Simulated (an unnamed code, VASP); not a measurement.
**One calculation of AlPd (an interface model), two programs**

```
Pd Al
1.0
     2.74021    0.00000   -0.00688
    -1.37011    2.37310    0.00000
    13.76544    7.94748   22.43337
Pd Al
5 5
Direct
  0.57616 0.28808 0.01196
  0.55679 0.27840 0.11465
  0.55347 0.27674 0.21506
  0.55016 0.27508 0.31546
  0.53079 0.26539 0.41815
  0.61677 0.30838 0.50523
  0.59373 0.29686 0.60883
  0.55347 0.27674 0.71506
  0.51322 0.25661 0.82128
  0.49018 0.24509 0.92489
```

Alike in both runs: functional PBEsol; k mesh 15 × 15 × 2; occupations gaussian, width 0.1 eV; no spin polarisation.

The unnamed code relaxed the structure, and its values are those at the end. VASP's run is a single point on that final structure, the one shown.

```csv
,VASP,unnamed code
version,VASP 6.6.1,unnamed code
potentials or method,"VASP PAW PBE potentials, release 64 (Pd, Al)","scalar-relativistic, plane waves, PAW"
plane-wave cutoff (eV),520,420
valence electrons in the cell,65,105
```

```csv
,VASP,unnamed code,unnamed code less VASP
gap on the k mesh at the Fermi level (eV),none,none,-
pressure (GPa),4.6,4.7,+0.08
rms of the force components (eV/Å),0.011,0.002,-0.0088
```

A gap of «none» marks a metal or a gap that the smearing closes. The functional is the same, so the differences come from potentials, cutoffs and numerics. The two sets of potentials don't hold the same shells in valence.

Caveats: the PAW data sets were made with another functional, which shifts forces and pressure a little (VASP).
